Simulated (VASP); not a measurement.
# LiGdO2 (Pnma) in VASP: single point with PBEsol+U

Aim: the single point of LiGdO2 with PBEsol+U.

All numbers are computed with VASP 6.6.1; they aren't measurements. Logs are shortened: lines on timing, memory, paths and dates and some standing lists are left out, and cuts for length are marked.

### Step 1. The cell of the first run

It takes space group Pnma (No. 62, orthorhombic). Conventional cell: a = 11.353 Å, b = 3.426 Å, c = 5.302 Å, α = 90.00°, β = 90.00°, γ = 90.00°. Gd (site symmetry m) has 6 O at 2.24 to 2.44 Å and 3 Li at 3.01 to 3.06 Å within 3.1 Å. Within 2.5 Å of O (site symmetry m) lie 1 Li at 1.90 Å and 3 Gd at 2.24 to 2.26 Å. Within 2.5 Å of O (site symmetry m) lie 3 Li at 1.92 to 2.18 Å and 3 Gd at 2.39 to 2.44 Å. Li (site symmetry m) has 4 O at 1.90 to 2.18 Å and 2 Li at 2.49 Å within 2.5 Å.

### Step 2. Single point, PBEsol+U, collinear spin, ferromagnetic start

The input, INCAR:

```
PREC = Accurate
ENCUT = 520
EDIFF = 1E-6
ISMEAR = -1
SIGMA = 0.02
LREAL = Auto
LASPH = True
NELM = 150
ALGO = Normal
ISIF = 2
LWAVE = False
LCHARG = False
ISPIN = 2
MAGMOM = 7 7 7 7 0 0 0 0 0 0 0 0 0 0 0 0
LORBIT = 11
LMAXMIX = 6
LDAU = True
LDAUTYPE = 2
LDAUL = 3 -1 -1
LDAUU = 4 0 0
LDAUJ = 0 0 0
LDAUPRINT = 1
GGA = PS
NBANDS = 84
KPAR = 4
```

The input, KPOINTS:

```
regular mesh
0
Gamma
  2 6 4
```

The input, POSCAR:

```
LiGdO2
1.0
   11.3533771900      0.0000000000      0.0000000000
    0.0000000000      3.4262246600      0.0000000000
    0.0000000000      0.0000000000      5.3023905400
Gd O Li
4 8 4
Direct
    0.1403253341      0.2500000000      0.9540619355
    0.8596746659      0.7500000000      0.0459380645
    0.3596746659      0.7500000000      0.4540619355
    0.6403253341      0.2500000000      0.5459380645
    0.2976027598      0.2500000000      0.6984620549
    0.7023972402      0.7500000000      0.3015379451
    0.2023972402      0.7500000000      0.1984620549
    0.7976027598      0.2500000000      0.8015379451
    0.5266382316      0.7500000000      0.7439883486
    0.0266382316      0.7500000000      0.7560116514
    0.4733617684      0.2500000000      0.2560116514
    0.9733617684      0.2500000000      0.2439883486
    0.9347890640      0.2500000000      0.5966789314
    0.5652109360      0.7500000000      0.0966789314
    0.4347890640      0.2500000000      0.9033210686
    0.0652109360      0.7500000000      0.4033210686
```

Potentials or basis: VASP PAW PBE potentials, release 64 (Gd, O, Li_sv).

Run with:

```bash
> cat potpaw_PBE.64/Gd/POTCAR potpaw_PBE.64/O/POTCAR potpaw_PBE.64/Li_sv/POTCAR > POTCAR
> mpirun -np 4 vasp_std > vasp.out
```

OUTCAR:

```text
PREC = Accurate
   ENCUT = 520
   EDIFF = 1E-6
   ISMEAR = -1
   LREAL = Auto
   LASPH = True
   NELM = 150
   ISIF = 2
   ISPIN = 2
   LORBIT = 11
   GGA = PS

 ion  position               nearest neighbor table
   1  0.140  0.250  0.954-   5 2.24   7 2.26   7 2.26  10 2.39  10 2.39  12 2.44  13 3.01  16 3.06
                            16 3.06
   2  0.860  0.750  0.046-   6 2.24   8 2.26   8 2.26  12 2.39  12 2.39  10 2.44  16 3.01  13 3.06
                            13 3.06
   3  0.360  0.750  0.454-   7 2.24   5 2.26   5 2.26  11 2.39  11 2.39   9 2.44  14 3.01  15 3.06
                            15 3.06
   4  0.640  0.250  0.546-   8 2.24   6 2.26   6 2.26   9 2.39   9 2.39  11 2.44  15 3.01  14 3.06
                            14 3.06
   5  0.298  0.250  0.698-  15 1.90   1 2.24   3 2.26   3 2.26
   6  0.702  0.750  0.302-  14 1.90   2 2.24   4 2.26   4 2.26
   7  0.202  0.750  0.198-  16 1.90   3 2.24   1 2.26   1 2.26
   8  0.798  0.250  0.802-  13 1.90   4 2.24   2 2.26   2 2.26
   9  0.527  0.750  0.744-  14 1.92  15 2.18  15 2.18   4 2.39   4 2.39   3 2.44
  10  0.027  0.750  0.756-  16 1.92  13 2.18  13 2.18   1 2.39   1 2.39   2 2.44
  11  0.473  0.250  0.256-  15 1.92  14 2.18  14 2.18   3 2.39   3 2.39   4 2.44
  12  0.973  0.250  0.244-  13 1.92  16 2.18  16 2.18   2 2.39   2 2.39   1 2.44
  13  0.935  0.250  0.597-   8 1.90  12 1.92  10 2.18  10 2.18  16 2.49  16 2.49   1 3.01   2 3.06
                             2 3.06
  14  0.565  0.750  0.097-   6 1.90   9 1.92  11 2.18  11 2.18  15 2.49  15 2.49   3 3.01   4 3.06
                             4 3.06
  15  0.435  0.250  0.903-   5 1.90  11 1.92   9 2.18   9 2.18  14 2.49  14 2.49   4 3.01   3 3.06
                             3 3.06
  16  0.065  0.750  0.403-   7 1.90  10 1.92  12 2.18  12 2.18  13 2.49  13 2.49   2 3.01   1 3.06
                             1 3.06

  LATTYP: Found a simple orthorhombic cell.
 ALAT       =     3.4262246600
 B/A-ratio  =     1.5475898594
 C/A-ratio  =     3.3136698018

  Lattice vectors:

 A1 = (   0.0000000000,   3.4262246600,   0.0000000000)
 A2 = (   0.0000000000,   0.0000000000,   5.3023905400)
 A3 = (  11.3533771900,   0.0000000000,   0.0000000000)

Analysis of symmetry for initial positions (statically):
=====================================================================
 Subroutine PRICEL returns:
 Original cell was already a primitive cell.

 Routine SETGRP: Setting up the symmetry group for a
 simple orthorhombic supercell.

 Subroutine GETGRP returns: Found  8 space group operations
 (whereof  2 operations were pure point group operations)
 out of a pool of  8 trial point group operations.

The static configuration has the point symmetry S_2 .
 The point group associated with its full space group is D_2h.

Analysis of symmetry for dynamics (positions and initial velocities):
=====================================================================
 Subroutine PRICEL returns:
 Original cell was already a primitive cell.

 Routine SETGRP: Setting up the symmetry group for a
[... 340 lines left out ...]
  o =  0.0053  v =  0.0000  0.0000  0.0000  0.0000  0.0000  0.0000  0.0000 -0.0000 -0.0000 -0.0000  0.1331  0.8954 -0.4233 -0.0383      0.0000  0.0000  0.0000  0.0000  0.0000  0.0000  0.0000  0.0000  0.0000  0.0000  0.0000  0.0000  0.0000  0.0000
  o =  0.0065  v =  0.0000  0.0000  0.0000  0.0000  0.0000  0.0000  0.0000  0.4236  0.2164  0.8796  0.0000  0.0000 -0.0000  0.0000      0.0000  0.0000  0.0000  0.0000  0.0000  0.0000  0.0000  0.0000  0.0000  0.0000  0.0000  0.0000  0.0000  0.0000
  o =  0.0066  v =  0.0000  0.0000  0.0000  0.0000  0.0000  0.0000  0.0000  0.9054 -0.1321 -0.4035 -0.0000  0.0000 -0.0000 -0.0000      0.0000  0.0000  0.0000  0.0000  0.0000  0.0000  0.0000  0.0000  0.0000  0.0000  0.0000  0.0000  0.0000  0.0000
  o =  0.0157  v =  0.0000  0.0000  0.0000  0.0000  0.0000  0.0000  0.0000 -0.0289 -0.9673  0.2519 -0.0000 -0.0000 -0.0000 -0.0000      0.0000  0.0000  0.0000  0.0000  0.0000  0.0000  0.0000  0.0000  0.0000  0.0000  0.0000  0.0000  0.0000  0.0000
  o =  0.0192  v =  0.0000  0.0000  0.0000  0.0000  0.0000  0.0000  0.0000  0.0000 -0.0000 -0.0000 -0.2575  0.4291  0.7960  0.3406      0.0000  0.0000  0.0000  0.0000  0.0000  0.0000  0.0000  0.0000  0.0000  0.0000  0.0000  0.0000  0.0000  0.0000
  o =  0.0205  v =  0.0000  0.0000  0.0000  0.0000  0.0000  0.0000  0.0000 -0.0000  0.0000 -0.0000 -0.5928 -0.0876 -0.4327  0.6736      0.0000  0.0000  0.0000  0.0000  0.0000  0.0000  0.0000  0.0000  0.0000  0.0000  0.0000  0.0000  0.0000  0.0000
  o =  0.9887  v =  0.0000  0.0000  0.0000 -0.7400  0.1065 -0.0171 -0.6639  0.0000  0.0000  0.0000  0.0000  0.0000  0.0000  0.0000      0.0000  0.0000  0.0000  0.0000  0.0000  0.0000  0.0000  0.0000  0.0000  0.0000  0.0000  0.0000  0.0000  0.0000
  o =  0.9912  v =  0.0000  0.0000  0.0000 -0.1413 -0.8849  0.4439  0.0041  0.0000  0.0000  0.0000  0.0000  0.0000  0.0000  0.0000      0.0000  0.0000  0.0000  0.0000  0.0000  0.0000  0.0000  0.0000  0.0000  0.0000  0.0000  0.0000  0.0000  0.0000
  o =  0.9914  v =  0.7309  0.0982  0.6754  0.0000  0.0000 -0.0000  0.0000  0.0000  0.0000  0.0000  0.0000  0.0000  0.0000  0.0000      0.0000  0.0000  0.0000  0.0000  0.0000  0.0000  0.0000  0.0000  0.0000  0.0000  0.0000  0.0000  0.0000  0.0000
  o =  0.9919  v =  0.6799 -0.1900 -0.7082 -0.0000 -0.0000  0.0000 -0.0000  0.0000  0.0000  0.0000  0.0000  0.0000  0.0000  0.0000      0.0000  0.0000  0.0000  0.0000  0.0000  0.0000  0.0000  0.0000  0.0000  0.0000  0.0000  0.0000  0.0000  0.0000
  o =  0.9951  v = -0.0588 -0.9769  0.2056 -0.0000  0.0000  0.0000  0.0000  0.0000  0.0000  0.0000  0.0000  0.0000  0.0000  0.0000      0.0000  0.0000  0.0000  0.0000  0.0000  0.0000  0.0000  0.0000  0.0000  0.0000  0.0000  0.0000  0.0000  0.0000
  o =  0.9963  v =  0.0000 -0.0000 -0.0000  0.0263 -0.4505 -0.8889 -0.0787  0.0000  0.0000  0.0000  0.0000  0.0000  0.0000  0.0000      0.0000  0.0000  0.0000  0.0000  0.0000  0.0000  0.0000  0.0000  0.0000  0.0000  0.0000  0.0000  0.0000  0.0000
  o =  0.9972  v =  0.0000 -0.0000 -0.0000  0.6570 -0.0524  0.1118 -0.7437  0.0000  0.0000  0.0000  0.0000  0.0000  0.0000  0.0000      0.0000  0.0000  0.0000  0.0000  0.0000  0.0000  0.0000  0.0000  0.0000  0.0000  0.0000  0.0000  0.0000  0.0000

 number of electron     132.0000030 magnetization      28.0000049

 Free energy of the ion-electron system (eV)
  ---------------------------------------------------
  ext. energy  EPLUGINS =         0.00000000
  ---------------------------------------------------
  free energy    TOTEN  =      -143.20798717 eV

  energy without entropy =     -143.20798717  energy(sigma->0) =     -143.20798717

 E-fermi :   1.7039     XC(G=0): -10.5929

 val. band max:        1.1699507766   @ k =   0.0000   0.0000   0.0000
 cond. band min:       5.3407297726   @ k =   0.0000   0.0000   0.0000
 fundamental gap:      4.1707789960
 Fermi energy:         1.7038519593

 spin component 1

 k-point     1 :       0.0000    0.0000    0.0000
  band No.  band energies     occupation
      1     -41.0859      1.00000
      2     -41.0811      1.00000
      3     -41.0163      1.00000
      4     -41.0137      1.00000
      5     -40.9433      1.00000
      6     -40.9316      1.00000
[... 1933 lines left out ...]
     77       0.8882      1.00000
     78       0.8882      1.00000
 Fermi energy:         1.7038519593

 spin component 2

 k-point     1 :       0.0000    0.0000    0.0000
  band No.  band energies     occupation
      1     -41.0748      1.00000
      2     -41.0747      1.00000
      3     -41.0133      1.00000
      4     -41.0132      1.00000
      5     -37.8649      1.00000
      6     -37.8410      1.00000
[... 1933 lines left out ...]
     77       7.0375      0.00000
     78       7.0375      0.00000
 [bands above 78 left out]

------------------------ aborting loop because EDIFF is reached ----------------------------------------

  FORCE on cell =-STRESS in cart. coord.  units (eV):
  Direction    XX          YY          ZZ          XY          YZ          ZX
  --------------------------------------------------------------------------------------
  -------------------------------------------------------------------------------------
  Total       -1.4834813     -1.5861046     -1.0191154      0.0000000      0.0000000      0.0000000
  in kB      -11.5233843    -12.3205418     -7.9162832      0.0000000      0.0000000      0.0000000
  external PRESSURE =     -10.5867364 kB  Pullay stress =       0.0000000 kB

 VOLUME and BASIS-vectors are now :
 -----------------------------------------------------------------------------
  energy-cutoff  :      520.00
  volume of cell :      206.26
      direct lattice vectors                 reciprocal lattice vectors
    11.353377190  0.000000000  0.000000000     0.088079519  0.000000000  0.000000000
     0.000000000  3.426224660  0.000000000     0.000000000  0.291866442  0.000000000
     0.000000000  0.000000000  5.302390540     0.000000000  0.000000000  0.188594181

 POSITION                                       TOTAL-FORCE (eV/Angst)
 -----------------------------------------------------------------------------------
      1.59317      0.85656      5.05881        -0.014534      0.000000      0.013205
      9.76021      2.56967      0.24358         0.014534      0.000000     -0.013205
      4.08352      2.56967      2.40761         0.014534     -0.000000      0.013205
      7.26986      0.85656      2.89478        -0.014534      0.000000     -0.013205
      3.37880      0.85656      3.70352        -0.019046      0.000000     -0.031363
      7.97458      2.56967      1.59887         0.019046     -0.000000      0.031363
[... 8 lines left out ...]
      4.93632      0.85656      4.78976        -0.005914      0.000000      0.001216
      0.74036      2.56967      2.13857         0.005914      0.000000      0.001216
 -----------------------------------------------------------------------------------
    total drift:                                0.000000     -0.000000     -0.000000

  FREE ENERGIE OF THE ION-ELECTRON SYSTEM (eV)
  ---------------------------------------------------
  free  energy   TOTEN  =      -143.2079871712 eV

  energy  without entropy=     -143.2079871712  energy(sigma->0) =     -143.20798717

 total charge

# of ion       s       p       d       f       tot
--------------------------------------------------
    1        2.032   5.658   0.492   7.017  15.199
    2        2.032   5.658   0.492   7.017  15.199
    3        2.032   5.658   0.492   7.017  15.199
    4        2.032   5.658   0.492   7.017  15.199
    5        1.556   3.474   0.000   0.000   5.030
    6        1.556   3.474   0.000   0.000   5.030
[... 8 lines left out ...]
   15        2.029   0.079   0.000   0.000   2.108
   16        2.029   0.079   0.000   0.000   2.108
--------------------------------------------------
tot         28.648  50.609   1.968  28.068 109.293

 magnetization (x)

# of ion       s       p       d       f       tot
--------------------------------------------------
    1       -0.004  -0.076   0.038   6.873   6.831
    2       -0.004  -0.076   0.038   6.873   6.831
    3       -0.004  -0.076   0.038   6.873   6.831
    4       -0.004  -0.076   0.038   6.873   6.831
    5       -0.003  -0.021   0.000   0.000  -0.024
    6       -0.003  -0.021   0.000   0.000  -0.024
[... 8 lines left out ...]
   15       -0.000  -0.000   0.000   0.000  -0.000
   16       -0.000  -0.000   0.000   0.000  -0.000
--------------------------------------------------
tot         -0.034  -0.443   0.154  27.491  27.168
```

It took 14 min on 4 MPI ranks of Intel Xeon Platinum 8375C at 2.90GHz (Ice Lake), shared host; peak memory 0.73 GiB.

What came out:

| Property | Result |
| --- | --- |
| Free energy | -143.2080 eV |
| Largest force | 0.060 eV/Å |
| Band gap on the k mesh | 4.17 eV |
| Net moment | 28.00 μB per cell |
| Site moments | Gd +6.83; O -0.02, -0.01 (each value once); Li -0.00 μB |
| Valence electrons inside the program's atomic spheres | Gd 15.20; O 5.03, 4.99 (each value once); Li 2.11 |

Forces on the atoms (eV/Å):
```
Gd  -0.015  0.000  0.013
Gd   0.015  0.000 -0.013
Gd   0.015  0.000  0.013
Gd  -0.015  0.000 -0.013
O   -0.019  0.000 -0.031
O    0.019  0.000  0.031
O    0.019  0.000 -0.031
O   -0.019  0.000  0.031
O    0.004  0.000 -0.060
O    0.004  0.000  0.060
O   -0.004  0.000  0.060
O   -0.004  0.000 -0.060
Li  -0.006  0.000 -0.001
Li   0.006  0.000 -0.001
Li  -0.006  0.000  0.001
Li   0.006  0.000  0.001
```

Levels at points of the mesh, in eV from the valence-band top:
Spin up:
```
           k point  band 78  band 79  band 80  band 81  band 82
(0.00, 0.00, 0.00)    -0.04    -0.03     0.00     4.17     4.18
(0.50, 0.00, 0.00)    -0.14    -0.03    -0.03     4.27     4.27
(0.00, 0.50, 0.00)    -0.53    -0.19    -0.19     4.55     4.55
(0.50, 0.50, 0.00)    -0.53    -0.53    -0.53     4.90     4.90
(0.00, 0.00, 0.50)    -0.16    -0.16    -0.16     4.76     4.76
(0.50, 0.00, 0.50)    -0.18    -0.14    -0.14     4.69     4.69
(0.00, 0.50, 0.50)    -0.37    -0.37    -0.37     5.17     5.17
(0.50, 0.50, 0.50)    -0.28    -0.28    -0.28     5.19     5.19
```
Spin down:
| k point | band 50 | band 51 | band 52 | band 53 | band 54 | band 55 |
| --- | --- | --- | --- | --- | --- | --- |
| (0.00, 0.00, 0.00) | -0.38 | -0.29 | -0.28 | 4.29 | 4.47 | 4.65 |
| (0.50, 0.00, 0.00) | -0.42 | -0.32 | -0.32 | 4.44 | 4.44 | 4.95 |
| (0.00, 0.50, 0.00) | -0.53 | -0.35 | -0.35 | 4.96 | 4.96 | 5.23 |
| (0.50, 0.50, 0.00) | -0.61 | -0.61 | -0.61 | 5.11 | 5.11 | 5.11 |
| (0.00, 0.00, 0.50) | -0.46 | -0.45 | -0.45 | 5.03 | 5.03 | 5.15 |
| (0.50, 0.00, 0.50) | -0.48 | -0.40 | -0.40 | 5.07 | 5.07 | 5.12 |
| (0.00, 0.50, 0.50) | -0.55 | -0.40 | -0.40 | 5.23 | 5.23 | 5.28 |
| (0.50, 0.50, 0.50) | -0.38 | -0.38 | -0.38 | 5.25 | 5.25 | 5.25 |

Eigenvalues of the final occupation matrices:
| site | spin | trace | eigenvalues |
| --- | --- | --- | --- |
| site 1 f | 1 | 6.95 | 0.99 0.99 0.99 0.99 1.00 1.00 1.00 |
| site 1 f | 2 | 0.07 | 0.00 0.01 0.01 0.01 0.02 0.02 0.02 |
| site 2 f | 1 | 6.95 | 0.99 0.99 0.99 0.99 1.00 1.00 1.00 |
| site 2 f | 2 | 0.07 | 0.00 0.01 0.01 0.01 0.02 0.02 0.02 |
| site 3 f | 1 | 6.95 | 0.99 0.99 0.99 0.99 1.00 1.00 1.00 |
| site 3 f | 2 | 0.07 | 0.00 0.01 0.01 0.01 0.02 0.02 0.02 |
| site 4 f | 1 | 6.95 | 0.99 0.99 0.99 0.99 1.00 1.00 1.00 |
| site 4 f | 2 | 0.07 | 0.00 0.01 0.01 0.01 0.02 0.02 0.02 |

Caveat: the cutoff is under 1.25 times the usual one of these potentials, so pressure, stress and relaxed cells hold a basis-set (Pulay) error; the PAW data sets were made with another functional, which shifts forces and pressure a little; spin-orbit coupling is left out, which moves the levels of the heavy elements.
